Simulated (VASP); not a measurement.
Input of a VASP 6.6.1 run:

File INCAR:

```
PREC = Accurate
ENCUT = 520
EDIFF = 1E-6
ISMEAR = 0
SIGMA = 0.05
LREAL = False
LASPH = True
NELM = 150
ALGO = Normal
ISIF = 2
LWAVE = False
LCHARG = True
ISPIN = 2
MAGMOM = 0.4 0.4 0.4 0.4 0.4 0.4 0.4 0.4 0.4 0.4 0.4 0.4 0.4 0.4
LORBIT = 11
GGA = PE
LELF = True
LVHAR = True
NBANDS = 45
```

File KPOINTS:

```
Automatic mesh
0
Gamma
  1 1 1
```

File POSCAR:

```
Si
1.0
   15.3000000000      0.0000000000      0.0000000000
    0.0000000000     15.6000000000      0.0000000000
    0.0000000000      0.0000000000     15.9000000000
Si
14
Direct
    0.3605202926      0.3842627027      0.4301471518
    0.4692720422      0.2779507538      0.3966787838
    0.4779468892      0.6064176312      0.4651583971
    0.3686681102      0.5119467962      0.5250823191
    0.7072404994      0.5297616893      0.5785953810
    0.4900210924      0.4223261025      0.3540989819
    0.4841772879      0.4773071778      0.6110906928
    0.5098859168      0.3694691784      0.5103321749
    0.5438923894      0.7353733829      0.5203955636
    0.5757084213      0.6192571366      0.5987238728
    0.5574619758      0.5564911884      0.3453349471
    0.6062309538      0.5106549744      0.6971469484
    0.2416969606      0.4662431742      0.4593866312
    0.5962207691      0.4945925670      0.4757745620
```

Potentials or basis: VASP PAW PBE potentials, release 64 (Si).

The run is started by

```bash
$ cat potpaw_PBE.64/Si/POTCAR > POTCAR
$ mpirun -np 1 vasp_gam > vasp.out
```

(1) What does it give for the largest force?

(2) Predict the net moment.

(3) Predict the gap between the frontier levels.

Answers

(1) 0.031 eV/Å.

(2) 0.00 μB per cell.

(3) 0.73 eV.

The PBE single point behind this (14 atoms in its input) took 20 min of wall time on one MPI rank of Intel Xeon Platinum 8488C (Sapphire Rapids). The host was shared with other jobs.
